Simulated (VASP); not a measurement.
# CuSe (P4/nmm) in VASP: single point with PBEsol

Aim: the single point of CuSe with PBEsol.

Program: VASP 6.6.1. These are calculated values, not measurements. Logs are shortened: lines on timing, memory, paths and dates and some standing lists are left out, and cuts for length are marked.

## (1) The cell of the first run

The structure is tetragonal, space group P4/nmm (No. 129). The conventional cell has a = 3.775 Å, b = 3.775 Å, c = 5.438 Å, α = 90.00°, β = 90.00°, γ = 90.00°. Cu (site symmetry -4m2) has 4 Se at 2.41 Å and 4 Cu at 2.67 Å within 3.2 Å. Se (site symmetry 4mm) has 4 Cu at 2.41 Å within 3.2 Å.

## (2) Single point, PBEsol

Contents of INCAR:

```
PREC     = Accurate       # precision mode
ENCUT    = 600            # plane-wave cutoff, eV
EDIFF    = 1E-6           # SCF threshold, eV
ISMEAR   = -1             # smearing method
SIGMA    = 0.05           # smearing width, eV
LREAL    = False          # projectors in reciprocal space
LASPH    = True           # aspherical terms in the spheres
NELM     = 120            # most SCF steps
ALGO     = Normal         # electronic algorithm
ISIF     = 2              # what is computed and relaxed
LWAVE    = False          # write WAVECAR
LCHARG   = True           # write CHGCAR
GGA      = PS             # functional
LELF     = True           # ELF
LVHAR    = True         
NBANDS   = 25             # bands
GGA_COMPAT= False
```

Contents of KPOINTS:

```
regular mesh
0
Gamma
  4 4 2
```

Contents of POSCAR:

```
CuSe
1.0
    3.7745800000      0.0000000000      0.0000000000
    0.0000000000      3.7745800000      0.0000000000
    0.0000000000      0.0000000000      5.4383430000
Cu Se
2 2
Direct
    0.0000000000      0.0000000000      0.0000000000
    0.5000000000      0.5000000000      0.0000000000
    0.5000000000      0.0000000000      0.7229960000
    0.0000000000      0.5000000000      0.2770040000
```

Potentials or basis: VASP PAW PBE potentials, release 64 (Cu, Se).

Command:

```sh
> cat potpaw_PBE.64/Cu/POTCAR potpaw_PBE.64/Se/POTCAR > POTCAR
> mpirun -np 1 vasp_std > vasp.out
```

OUTCAR:

```text
PREC = Accurate
   ENCUT = 600
   EDIFF = 1E-6
   ISMEAR = -1
   LREAL = False
   LASPH = True
   NELM = 120
   ISIF = 2
   GGA = PS

 ion  position               nearest neighbor table
   1  0.000  0.000  0.000-   3 2.41   4 2.41   4 2.41   3 2.41   2 2.67   2 2.67   2 2.67   2 2.67

   2  0.500  0.500  0.000-   3 2.41   4 2.41   3 2.41   4 2.41   1 2.67   1 2.67   1 2.67   1 2.67

   3  0.500  0.000  0.723-   1 2.41   2 2.41   2 2.41   1 2.41
   4  0.000  0.500  0.277-   1 2.41   2 2.41   1 2.41   2 2.41

  LATTYP: Found a simple tetragonal cell.
 ALAT       =     3.7745800000
 C/A-ratio  =     1.4407809611

  Lattice vectors:

 A1 = (   3.7745800000,   0.0000000000,   0.0000000000)
 A2 = (   0.0000000000,   3.7745800000,   0.0000000000)
 A3 = (   0.0000000000,   0.0000000000,   5.4383430000)

Analysis of symmetry for initial positions (statically):
=====================================================================
 Subroutine PRICEL returns:
 Original cell was already a primitive cell.

 Routine SETGRP: Setting up the symmetry group for a
 simple tetragonal supercell.

 Subroutine GETGRP returns: Found 16 space group operations
 (whereof  8 operations were pure point group operations)
 out of a pool of 16 trial point group operations.

The static configuration has the point symmetry D_2d.
 The point group associated with its full space group is D_4h.

Analysis of symmetry for dynamics (positions and initial velocities):
=====================================================================
 Subroutine PRICEL returns:
 Original cell was already a primitive cell.

 Routine SETGRP: Setting up the symmetry group for a
 simple tetragonal supercell.

 Subroutine GETGRP returns: Found 16 space group operations
 (whereof  8 operations were pure point group operations)
 out of a pool of 16 trial point group operations.

The dynamic configuration has the point symmetry D_2d.
 The point group associated with its full space group is D_4h.

 Subroutine INISYM returns: Found 16 space group operations
 (whereof  8 operations are pure point group operations),
 and found     1 'primitive' translations

----------------------------------------------------------------------------------------

                                     Primitive cell

  volume of cell :      77.4825

  direct lattice vectors                    reciprocal lattice vectors
     3.774580000  0.000000000  0.000000000     0.264930138  0.000000000  0.000000000
     0.000000000  3.774580000  0.000000000     0.000000000  0.264930138  0.000000000
     0.000000000  0.000000000  5.438343000     0.000000000  0.000000000  0.183879538

  length of vectors
     3.774580000  3.774580000  5.438343000     0.264930138  0.264930138  0.183879538

  position of ions in fractional coordinates (direct lattice)
     0.000000000  0.000000000  0.000000000
     0.500000000  0.500000000  0.000000000
     0.500000000  0.000000000  0.722996000
     0.000000000  0.500000000  0.277004000

  ion indices of the primitive-cell ions
   primitive index   ion index
                 1           1
                 2           2
                 3           3
                 4           4

----------------------------------------------------------------------------------------

 KPOINTS: regular mesh

Automatic generation of k-mesh.
 Grid dimensions read from file:
 generate k-points for:    4    4    2

 Generating k-lattice:

  Cartesian coordinates                     Fractional coordinates (reciprocal lattice)
     0.066232534  0.000000000  0.000000000     0.250000000  0.000000000  0.000000000
     0.000000000  0.066232534  0.000000000     0.000000000  0.250000000  0.000000000
     0.000000000  0.000000000  0.091939769     0.000000000  0.000000000  0.500000000

  Length of vectors
     0.066232534  0.066232534  0.091939769

  Shift w.r.t. Gamma in fractional coordinates (k-lattice)
     0.000000000  0.000000000  0.000000000

 Subroutine IBZKPT returns following result:
 ===========================================

 Found     12 irreducible k-points:

 Following reciprocal coordinates:
            Coordinates               Weight
  0.000000  0.000000  0.000000      1.000000
  0.250000  0.000000  0.000000      4.000000
  0.500000  0.000000  0.000000      2.000000
  0.250000  0.250000  0.000000      4.000000
  0.500000  0.250000  0.000000      4.000000
  0.500000  0.500000  0.000000      1.000000
  0.000000  0.000000  0.500000      1.000000
  0.250000  0.000000  0.500000      4.000000
  0.500000  0.000000  0.500000      2.000000
  0.250000  0.250000  0.500000      4.000000
  0.500000  0.250000  0.500000      4.000000
  0.500000  0.500000  0.500000      1.000000
   k-points           NKPTS =     12   k-points in BZ     NKDIM =     12   number of bands    NBANDS=     25
   number of dos      NEDOS =    301   number of ions     NIONS =      4
   total plane-waves  NPLWV =  43200
   dimension x,y,z NGX =    30 NGY =   30 NGZ =   48
   dimension x,y,z NGXF=    60 NGYF=   60 NGZF=   96
   ions per type =               2   2
   NGX,Y,Z   is equivalent  to a cutoff of  13.21, 13.21, 14.67 a.u.
   NGXF,Y,Z  is equivalent  to a cutoff of  26.43, 26.43, 29.35 a.u.
 SYSTEM =  unknown system
   PREC   = accura    normal or accurate (medium, high low for compatibility)
   ISTART =      0    job   : 0-new  1-cont  2-samecut
   ICHARG =      2    charge: 1-file 2-atom 10-const
   ISPIN  =      1    spin polarized calculation?
   LNONCOLLINEAR =      F non collinear calculations
   LSORBIT =      F    spin-orbit coupling
   LASPH  =      T    aspherical Exc in radial PAW
   ENCUT  =  600.0 eV  44.10 Ry    6.64 a.u.   7.54  7.54 10.86*2*pi/ulx,y,z
   NELM   =    120;   NELMIN=  2; NELMDL= -5     # of ELM steps
   EDIFF  = 0.1E-05   stopping-criterion for ELM
   LREAL  =      F    real-space projection
   EDIFFG = 0.1E-04   stopping-criterion for IOM
   NSW    =      0    number of steps for IOM
   IBRION =     -1    ionic relax: 0-MD 1-quasi-New 2-CG
   NFREE  =      0    steps in history (QN), initial steepest desc. (CG)
   ISIF   =      2    stress and relaxation
   ISYM   =      2    0-nonsym 1-usesym 2-fastsym
   POTIM  = 0.5000    time-step for ionic-motion
   TEBEG  =    0.0;   TEEND  =   0.0 temperature during run
   PSTRESS=    0.0 pullay stress
   NELECT =      34.0000    total number of electrons
   NUPDOWN=      -1.0000    fix difference up-down
   EMIN   =  10.00;   EMAX   =-10.00  energy-range for DOS
   EFERMI =   0.00;   METHOD = LEGACY
   ISMEAR =    -1;   SIGMA  =   0.05  broadening in eV -4-tet -1-fermi 0-gaus
   EFERMI_NEDOS =   21; number of points for ismear=-14 and -15
   IALGO  =     38    algorithm
   IMIX   =      4    mixing-type and parameters
     AMIX     =   0.40;   BMIX     =  1.00
     AMIX_MAG =   1.60;   BMIX_MAG =  1.00
  volume/ion in A,a.u.               =      19.37       130.72
  Fermi-wavevector in a.u.,A,eV,Ry     =   1.244037  2.350888 21.056747  1.547627
  Thomas-Fermi vector in A             =   2.378321
   LORBIT       =      0    0 simple, 1 ext, 2 COOP (PROOUT), +10 PAW based schemes
   GGA     = PS    functional components
   LHFCALC =     F    Hartree Fock is set to
   AEXX    =    0.0000 exact exchange contribution
   IVDW    =     0    specifies the selected vdW correction
   LEPSILON=     F    determine dielectric tensor
   LRPA    =     F    only Hartree local field effects (RPA)
 non-spin polarized calculation
  energy-cutoff  :      600.00
  volume of cell :       77.48
 maximum number of plane-waves:      2614
   NGX = 15   NGY = 15   NGZ = 21

 number of electron      33.9999999 magnetization

 Free energy of the ion-electron system (eV)
  ---------------------------------------------------
  ext. energy  EPLUGINS =         0.00000000
  ---------------------------------------------------
  free energy    TOTEN  =       -16.65565469 eV

  energy without entropy =      -16.64111727  energy(sigma->0) =      -16.64838598

 E-fermi :   3.7997     XC(G=0): -10.2852

 val. band max:        3.6565891515   @ k =   0.2500   0.0000   0.0000
 cond. band min:       3.8469563610   @ k =   0.2500   0.0000   0.5000
 fundamental gap:      0.1903672094
 Fermi energy:         3.7997353827

 k-point     1 :       0.0000    0.0000    0.0000
  band No.  band energies     occupation
      1     -10.1816      2.00000
      2      -8.7899      2.00000
      3      -1.9347      2.00000
      4      -0.2454      2.00000
      5      -0.2090      2.00000
      6      -0.2090      2.00000
[... 17 lines left out ...]
     24      10.7837      0.00000
     25      15.5872      0.00000

 k-point     2 :       0.2500    0.0000    0.0000
  band No.  band energies     occupation
      1      -9.8465      2.00000
      2      -8.8052      2.00000
      3      -1.4159      2.00000
      4      -0.5852      2.00000
      5      -0.2025      2.00000
      6      -0.1460      2.00000
[... 17 lines left out ...]
     24      11.5778      0.00000
     25      13.8207      0.00000

 k-point     3 :       0.5000    0.0000    0.0000
  band No.  band energies     occupation
      1      -9.1570      2.00000
      2      -9.1570      2.00000
      3      -1.0593      2.00000
      4      -1.0593      2.00000
      5      -0.2383      2.00000
      6      -0.2383      2.00000
[... 17 lines left out ...]
     24      12.3661      0.00000
     25      12.6618      0.00000

 k-point     4 :       0.2500    0.2500    0.0000
  band No.  band energies     occupation
      1      -9.5447      2.00000
      2      -8.7637      2.00000
      3      -1.1135      2.00000
      4      -0.8541      2.00000
      5      -0.7728      2.00000
      6       0.1338      2.00000
[... 17 lines left out ...]
     24      12.0650      0.00000
     25      13.2324      0.00000

 k-point     5 :       0.5000    0.2500    0.0000
  band No.  band energies     occupation
      1      -8.9688      2.00000
      2      -8.9688      2.00000
      3      -1.4305      2.00000
      4      -1.4305      2.00000
      5       0.0250      2.00000
      6       0.0250      2.00000
[... 17 lines left out ...]
     24      12.6343      0.00000
     25      15.2009      0.00000

 k-point     6 :       0.5000    0.5000    0.0000
  band No.  band energies     occupation
      1      -8.7599      2.00000
      2      -8.7599      2.00000
      3      -1.8432      2.00000
      4      -1.8432      2.00000
      5       0.3588      2.00000
      6       0.3588      2.00000
[... 17 lines left out ...]
     24      16.5965      0.00000
     25      16.6842      0.00000

 k-point     7 :       0.0000    0.0000    0.5000
  band No.  band energies     occupation
      1      -9.6853      2.00000
      2      -9.4387      2.00000
      3      -1.0464      2.00000
      4      -0.9489      2.00000
      5      -0.3516      2.00000
      6      -0.3516      2.00000
[... 17 lines left out ...]
     24      11.6289      0.00000
     25      11.6289      0.00000

 k-point     8 :       0.2500    0.0000    0.5000
  band No.  band energies     occupation
      1      -9.4439      2.00000
      2      -9.2687      2.00000
      3      -1.3812      2.00000
      4      -1.0964      2.00000
      5      -0.2417      2.00000
      6      -0.1372      2.00000
[... 17 lines left out ...]
     24      12.1373      0.00000
     25      12.1443      0.00000

 k-point     9 :       0.5000    0.0000    0.5000
  band No.  band energies     occupation
      1      -9.1254      2.00000
      2      -9.1254      2.00000
      3      -1.7701      2.00000
      4      -1.7701      2.00000
      5       0.0885      2.00000
      6       0.0885      2.00000
[... 17 lines left out ...]
     24      11.1752      0.00000
     25      13.7301      0.00000

 k-point    10 :       0.2500    0.2500    0.5000
  band No.  band energies     occupation
      1      -9.2244      2.00000
      2      -9.1013      2.00000
      3      -1.4560      2.00000
      4      -0.7906      2.00000
      5      -0.3542      2.00000
      6      -0.1910      2.00000
[... 17 lines left out ...]
     24      12.5579      0.00000
     25      13.1126      0.00000

 k-point    11 :       0.5000    0.2500    0.5000
  band No.  band energies     occupation
      1      -8.9475      2.00000
      2      -8.9475      2.00000
      3      -1.4951      2.00000
      4      -1.4951      2.00000
      5      -0.1692      2.00000
      6      -0.1692      2.00000
[... 17 lines left out ...]
     24      12.9143      0.00000
     25      13.7816      0.00000

 k-point    12 :       0.5000    0.5000    0.5000
  band No.  band energies     occupation
      1      -8.7516      2.00000
      2      -8.7516      2.00000
      3      -1.4160      2.00000
      4      -1.4160      2.00000
      5      -0.1110      2.00000
      6      -0.1110      2.00000
[... 17 lines left out ...]
     24      12.1509      0.00000
     25      12.1925      0.00000

------------------------ aborting loop because EDIFF is reached ----------------------------------------

  FORCE on cell =-STRESS in cart. coord.  units (eV):
  Direction    XX          YY          ZZ          XY          YZ          ZX
  --------------------------------------------------------------------------------------
  -------------------------------------------------------------------------------------
  Total       -1.1811742     -1.1811742     -0.1887716      0.0000000     -0.0000000      0.0000000
  in kB      -24.4242179    -24.4242179     -3.9034032      0.0000000     -0.0000000      0.0000000
  external PRESSURE =     -17.5839463 kB  Pullay stress =       0.0000000 kB

 VOLUME and BASIS-vectors are now :
 -----------------------------------------------------------------------------
  energy-cutoff  :      600.00
  volume of cell :       77.48
      direct lattice vectors                 reciprocal lattice vectors
     3.774580000  0.000000000  0.000000000     0.264930138  0.000000000  0.000000000
     0.000000000  3.774580000  0.000000000     0.000000000  0.264930138  0.000000000
     0.000000000  0.000000000  5.438343000     0.000000000  0.000000000  0.183879538

 POSITION                                       TOTAL-FORCE (eV/Angst)
 -----------------------------------------------------------------------------------
      0.00000      0.00000      0.00000        -0.000000      0.000000      0.000000
      1.88729      1.88729      0.00000         0.000000     -0.000000      0.000000
      1.88729      0.00000      3.93190        -0.000000      0.000000      0.132106
      0.00000      1.88729      1.50644        -0.000000      0.000000     -0.132106
 -----------------------------------------------------------------------------------
    total drift:                                0.000000      0.000000      0.000000

  FREE ENERGIE OF THE ION-ELECTRON SYSTEM (eV)
  ---------------------------------------------------
  free  energy   TOTEN  =       -16.6556546909 eV

  energy  without entropy=      -16.6411172712  energy(sigma->0) =      -16.64838598
```

Run time: 42 s. Hardware: 1 thread of Intel Xeon 8481C, shared host; peak memory 0.2 GiB.

Results:

```yaml
Free_energy: -16.6557 eV
Pressure: -1.8 GPa
Largest_force: 0.132 eV/Å
Band_gap_on_the_k_mesh: zero (bands 17 and 18 overlap by 2.56 eV)
```

Forces in eV/Å, atoms in the order of the input:
```
Cu   0.000  0.000  0.000
Cu   0.000  0.000  0.000
Se   0.000  0.000  0.132
Se   0.000  0.000 -0.132
```

Caveat: the k points lie up to 0.58 Å⁻¹ apart, too coarse for converged energies and pressures of a metal; the PAW data sets were made with another functional, which shifts forces and pressure a little.

The gap in the log of VASP goes by the Fermi energy; the results here count the filled bands.